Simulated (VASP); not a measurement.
# InPt3 in VASP: further runs, part 2 of 2

VASP 6.6.1. The steps go on from the part before.

## Step 4: Electric field gradients, PBEsol (equal xx and yy strain of -1 %)

INCAR reads:

```
SYSTEM = InPt3
PREC = Accurate ; ENCUT = 520
EDIFF = 1E-8 ; ISMEAR = -1
SIGMA = 0.05 ; LREAL = .FALSE.
LASPH = .TRUE. ; NELM = 100
ALGO = Normal ; ISIF = 2
LWAVE = .FALSE. ; LCHARG = .FALSE.
GGA = PS ; LEFG = .TRUE.
NBANDS = 30
```

KPOINTS reads:

```
Automatic mesh
0
G
  10 10 10
  0 0 0
```

POSCAR reads:

```
InPt3
1.0
    3.9481200000      0.0000000000      0.0000000000
    0.0000000000      3.9481200000      0.0000000000
    0.0000000000      0.0000000000      3.9880000000
In Pt
1 3
Direct
    0.0000000000      0.0000000000      0.0000000000
    0.5000000000      0.5000000000      0.0000000000
    0.0000000000      0.5000000000      0.5000000000
    0.5000000000      0.0000000000      0.5000000000
```

Potentials or basis: VASP PAW PBE potentials, release 64 (In_d, Pt).

The run is started by

```console
$ cat potpaw_PBE.64/In_d/POTCAR potpaw_PBE.64/Pt/POTCAR > POTCAR
$ mpirun -np 1 vasp_std > vasp.out
```

OUTCAR:

```text
SYSTEM = InPt3
   PREC = Accurate
   ENCUT = 520
   EDIFF = 1E-8
   ISMEAR = -1
   LREAL = .FALSE.
   LASPH = .TRUE.
   NELM = 100
   ISIF = 2
   GGA = PS

 ion  position               nearest neighbor table
   1  0.000  0.000  0.000-   2 2.79   2 2.79   2 2.79   2 2.79   4 2.81   3 2.81   3 2.81   3 2.81
                             4 2.81   4 2.81   4 2.81   3 2.81
   2  0.500  0.500  0.000-   1 2.79   1 2.79   1 2.79   1 2.79   4 2.81   3 2.81   4 2.81   4 2.81
                             4 2.81   3 2.81   3 2.81   3 2.81
   3  0.000  0.500  0.500-   4 2.79   4 2.79   4 2.79   4 2.79   2 2.81   1 2.81   2 2.81   1 2.81
                             2 2.81   1 2.81   2 2.81   1 2.81
   4  0.500  0.000  0.500-   3 2.79   3 2.79   3 2.79   3 2.79   2 2.81   2 2.81   2 2.81   2 2.81
                             1 2.81   1 2.81   1 2.81   1 2.81

  LATTYP: Found a simple tetragonal cell.
 ALAT       =     3.9481200000
 C/A-ratio  =     1.0101010101

  Lattice vectors:

 A1 = (   3.9481200000,   0.0000000000,   0.0000000000)
 A2 = (   0.0000000000,   3.9481200000,   0.0000000000)
 A3 = (   0.0000000000,   0.0000000000,   3.9880000000)

Analysis of symmetry for initial positions (statically):
=====================================================================
 Subroutine PRICEL returns:
 Original cell was already a primitive cell.

 Routine SETGRP: Setting up the symmetry group for a
 simple tetragonal supercell.

 Subroutine GETGRP returns: Found 16 space group operations
 (whereof 16 operations were pure point group operations)
 out of a pool of 16 trial point group operations.

The static configuration has the point symmetry D_4h.

Analysis of symmetry for dynamics (positions and initial velocities):
=====================================================================
 Subroutine PRICEL returns:
 Original cell was already a primitive cell.

 Routine SETGRP: Setting up the symmetry group for a
 simple tetragonal supercell.

 Subroutine GETGRP returns: Found 16 space group operations
 (whereof 16 operations were pure point group operations)
 out of a pool of 16 trial point group operations.

The dynamic configuration has the point symmetry D_4h.

 Subroutine INISYM returns: Found 16 space group operations
 (whereof 16 operations are pure point group operations),
 and found     1 'primitive' translations

----------------------------------------------------------------------------------------

                                     Primitive cell

  volume of cell :      62.1636

  direct lattice vectors                    reciprocal lattice vectors
     3.948120000  0.000000000  0.000000000     0.253285108  0.000000000  0.000000000
     0.000000000  3.948120000  0.000000000     0.000000000  0.253285108  0.000000000
     0.000000000  0.000000000  3.988000000     0.000000000  0.000000000  0.250752257

  length of vectors
     3.948120000  3.948120000  3.988000000     0.253285108  0.253285108  0.250752257

[... 97 lines left out ...]
   EMIN   =  10.00;   EMAX   =-10.00  energy-range for DOS
   EFERMI =   0.00;   METHOD = LEGACY
   ISMEAR =    -1;   SIGMA  =   0.05  broadening in eV -4-tet -1-fermi 0-gaus
   EFERMI_NEDOS =   21; number of points for ismear=-14 and -15
   IALGO  =     38    algorithm
   IMIX   =      4    mixing-type and parameters
     AMIX     =   0.40;   BMIX     =  1.00
     AMIX_MAG =   1.60;   BMIX_MAG =  1.00
  volume/ion in A,a.u.               =      15.54       104.88
  Fermi-wavevector in a.u.,A,eV,Ry     =   1.447835  2.736011 28.520884  2.096226
  Thomas-Fermi vector in A             =   2.565745
   LORBIT       =      0    0 simple, 1 ext, 2 COOP (PROOUT), +10 PAW based schemes
   GGA     = PS    functional components
   LHFCALC =     F    Hartree Fock is set to
   AEXX    =    0.0000 exact exchange contribution
   IVDW    =     0    specifies the selected vdW correction
   LEPSILON=     F    determine dielectric tensor
   LRPA    =     F    only Hartree local field effects (RPA)
 non-spin polarized calculation
  energy-cutoff  :      520.00
  volume of cell :       62.16
 maximum number of plane-waves:      1703
 NGX is ok and might be reduce to    30
   NGX = 15   NGY = 15   NGZ = 15

 number of electron      43.0000022 magnetization

 Free energy of the ion-electron system (eV)
  ---------------------------------------------------
  ext. energy  EPLUGINS =         0.00000000
  ---------------------------------------------------
  free energy    TOTEN  =       -25.34985139 eV

  energy without entropy =      -25.32736992  energy(sigma->0) =      -25.33861065

 E-fermi :  11.3689     XC(G=0): -13.3557

 val. band max:       11.3659321775   @ k =   0.1000   0.1000   0.2000
 cond. band min:      11.3739257063   @ k =   0.3000   0.2000   0.1000
 fundamental gap:      0.0079935288
 Fermi energy:        11.3688833731

 k-point     1 :       0.0000    0.0000    0.0000
  band No.  band energies     occupation
      1      -2.9736      2.00000
      2      -2.9692      2.00000
      3      -2.9066      2.00000
      4      -2.8972      2.00000
      5      -2.8972      2.00000
      6       0.5230      2.00000
[... 781 lines left out ...]
     29      20.8926      0.00000
     30      21.4051      0.00000

 [... further k-points ...]

------------------------ aborting loop because EDIFF is reached ----------------------------------------

  FORCE on cell =-STRESS in cart. coord.  units (eV):
  Direction    XX          YY          ZZ          XY          YZ          ZX
  --------------------------------------------------------------------------------------
  -------------------------------------------------------------------------------------
  Total        2.3892986      2.3892986      1.8610090      0.0000000      0.0000000      0.0000000
  in kB       61.5807773     61.5807773     47.9648635      0.0000000      0.0000000      0.0000000
  external PRESSURE =      57.0421394 kB  Pullay stress =       0.0000000 kB

 VOLUME and BASIS-vectors are now :
 -----------------------------------------------------------------------------
  energy-cutoff  :      520.00
  volume of cell :       62.16
      direct lattice vectors                 reciprocal lattice vectors
     3.948120000  0.000000000  0.000000000     0.253285108  0.000000000  0.000000000
     0.000000000  3.948120000  0.000000000     0.000000000  0.253285108  0.000000000
     0.000000000  0.000000000  3.988000000     0.000000000  0.000000000  0.250752257

 POSITION                                       TOTAL-FORCE (eV/Angst)
 -----------------------------------------------------------------------------------
      0.00000      0.00000      0.00000         0.000000      0.000000      0.000000
      1.97406      1.97406      0.00000         0.000000      0.000000      0.000000
      0.00000      1.97406      1.99400         0.000000      0.000000      0.000000
      1.97406      0.00000      1.99400         0.000000      0.000000      0.000000
 -----------------------------------------------------------------------------------
    total drift:                                0.000000      0.000000     -0.000000

  FREE ENERGIE OF THE ION-ELECTRON SYSTEM (eV)
  ---------------------------------------------------
  free  energy   TOTEN  =       -25.3498513857 eV

  energy  without entropy=      -25.3273699227  energy(sigma->0) =      -25.33861065

 Electric field gradients (V/A^2)
---------------------------------------------------------------------
 ion       V_xx      V_yy      V_zz      V_xy      V_xz      V_yz
---------------------------------------------------------------------
   1      -0.855    -0.855     1.710     0.000     0.000     0.000
   2      47.465    47.465   -94.930     0.000    -0.000     0.000
   3     -97.765    44.181    53.584    -0.000    -0.000     0.000
   4      44.181   -97.765    53.584     0.000     0.000     0.000
---------------------------------------------------------------------

 Electric field gradients after diagonalization (V/A^2)
 (convention: |V_zz| > |V_xx| > |V_yy|)
----------------------------------------------------------------------
 ion       V_xx      V_yy      V_zz     asymmetry (V_yy - V_xx)/ V_zz
----------------------------------------------------------------------
   1      -0.855    -0.855     1.710       0.000
   2      47.465    47.465   -94.930       0.000
   3      53.584    44.181   -97.765       0.096
   4      53.584    44.181   -97.765       0.096
----------------------------------------------------------------------

           NMR quadrupolar parameters

 Cq : quadrupolar parameter    Cq=e*Q*V_zz/h
 eta: asymmetry parameters     (V_yy - V_xx)/ V_zz
 Q  : nuclear electric quadrupole moment in mb (millibarn)
----------------------------------------------------------------------
 ion       Cq(MHz)       eta       Q (mb)
----------------------------------------------------------------------
   1       0.004       0.000       1.000
   2      -0.230       0.000       1.000
   3      -0.236       0.096       1.000
   4      -0.236       0.096       1.000
----------------------------------------------------------------------
```

OSZICAR:

```text
N       E                     dE             d eps       ncg     rms          rms(c)
DAV:   1     0.387453185993E+03    0.38745E+03   -0.20199E+04  7644   0.174E+03
DAV:   2     0.706932863535E+01   -0.38038E+03   -0.35742E+03  8196   0.447E+02
DAV:   3    -0.257792193308E+02   -0.32849E+02   -0.31746E+02  8344   0.121E+02
DAV:   4    -0.267315226424E+02   -0.95230E+00   -0.94899E+00  8852   0.194E+01
DAV:   5    -0.267703352452E+02   -0.38813E-01   -0.38809E-01 10842   0.412E+00    0.199E+01
DAV:   6    -0.255026005428E+02    0.12677E+01   -0.33246E+00  8526   0.122E+01    0.965E+00
DAV:   7    -0.253733790676E+02    0.12922E+00   -0.16177E-01 10532   0.654E+00    0.444E+00
DAV:   8    -0.253515568443E+02    0.21822E-01   -0.38834E-02 11390   0.187E+00    0.531E-01
DAV:   9    -0.253498853157E+02    0.16715E-02   -0.71261E-03 10564   0.117E+00    0.187E-01
DAV:  10    -0.253498803671E+02    0.49486E-05   -0.61840E-04  8936   0.232E-01    0.845E-02
DAV:  11    -0.253498499115E+02    0.30456E-04   -0.11447E-04  9026   0.112E-01    0.383E-02
DAV:  12    -0.253498512573E+02   -0.13459E-05   -0.57285E-06  8752   0.167E-02    0.708E-03
DAV:  13    -0.253498513633E+02   -0.10600E-06   -0.37572E-07  9274   0.486E-03    0.229E-03
DAV:  14    -0.253498514010E+02   -0.37642E-07   -0.74467E-08  8824   0.220E-03    0.818E-04
DAV:  15    -0.253498513767E+02    0.24295E-07   -0.65168E-09  5046   0.904E-04    0.217E-04
DAV:  16    -0.253498513857E+02   -0.89999E-08   -0.14669E-09  4830   0.312E-04
   1 F= -.25349851E+02 E0= -.25338611E+02  d E =-.224815E-01
```

stdout:

```text
POSCAR found type information on POSCAR InPt
 POSCAR found :  2 types and       4 ions
 scaLAPACK will be used
 -----------------------------------------------------------------------------
|                                                                             |
|                                                                             |
|     You enforced a specific xc type in the INCAR file but a different       |
|     I HOPE YOU KNOW WHAT YOU ARE DOING!                                     |
|                                                                             |
 -----------------------------------------------------------------------------

 LDA part: xc-table for (Slater+PW92), standard interpolation
 POSCAR, INCAR and KPOINTS ok, starting setup
 FFT: planning ... GRIDC
 FFT: planning ... GRID_SOFT
 FFT: planning ... GRID
 WAVECAR not read
 entering main loop
ion   1

ion   2

ion   3

ion   4
```

Wall time 5.5 min (1 thread of Intel Xeon 8259CL, shared host); peak memory 0.33 GiB.

Results:

```
Free energy                             : -25.3499 eV
Pressure                                : 5.7 GPa
Band gap on the k mesh                  : zero (an odd number of electrons rules out a gap without spin polarisation)
Largest electric field gradient by atom : In +1.7; Pt -94.9, -97.8 (each value once) V/Å²
```

Levels at points of the mesh, in eV from the Fermi level:
| k point | band 19 | band 20 | band 21 | band 22 | band 23 | band 24 | band 25 | band 26 |
| --- | --- | --- | --- | --- | --- | --- | --- | --- |
| (0.00, 0.00, 0.00) | 0.12 | 0.29 | 0.29 | 0.51 | 0.51 | 0.60 | 5.92 | 7.15 |
| (0.50, 0.00, 0.00) | -2.11 | -1.96 | -0.77 | 0.51 | 4.13 | 5.85 | 5.99 | 6.29 |
| (0.50, 0.50, 0.00) | -1.79 | -1.62 | -1.58 | -0.51 | 1.62 | 1.62 | 7.24 | 9.05 |
| (0.00, 0.00, 0.50) | -2.07 | -1.98 | -0.70 | 0.60 | 4.24 | 5.84 | 5.84 | 6.40 |
| (0.50, 0.00, 0.50) | -1.84 | -1.67 | -1.63 | -0.55 | 1.53 | 1.53 | 7.36 | 9.23 |
| (0.50, 0.50, 0.50) | -1.59 | -1.52 | -0.43 | 0.06 | 0.10 | 0.10 | 3.36 | 4.36 |

Electric field gradients, principal values (V/Å²):
```csv
atom,least,middle,greatest (by size)
1 In,-0.855,-0.855,1.710
2 Pt,47.465,47.465,-94.930
3 Pt,44.181,53.584,-97.765
4 Pt,44.181,53.584,-97.765
```

Caveat: the cell differs from its parent crystal (equal xx and yy strain of -1 %); the cell stands under pressure; without QUAD_EFG the Cq values of the log hold for a quadrupole moment of 1 mb, not for the nuclei; the PAW data sets were made with another functional, which shifts forces and pressure a little; spin-orbit coupling is left out, which moves the levels of the heavy elements.
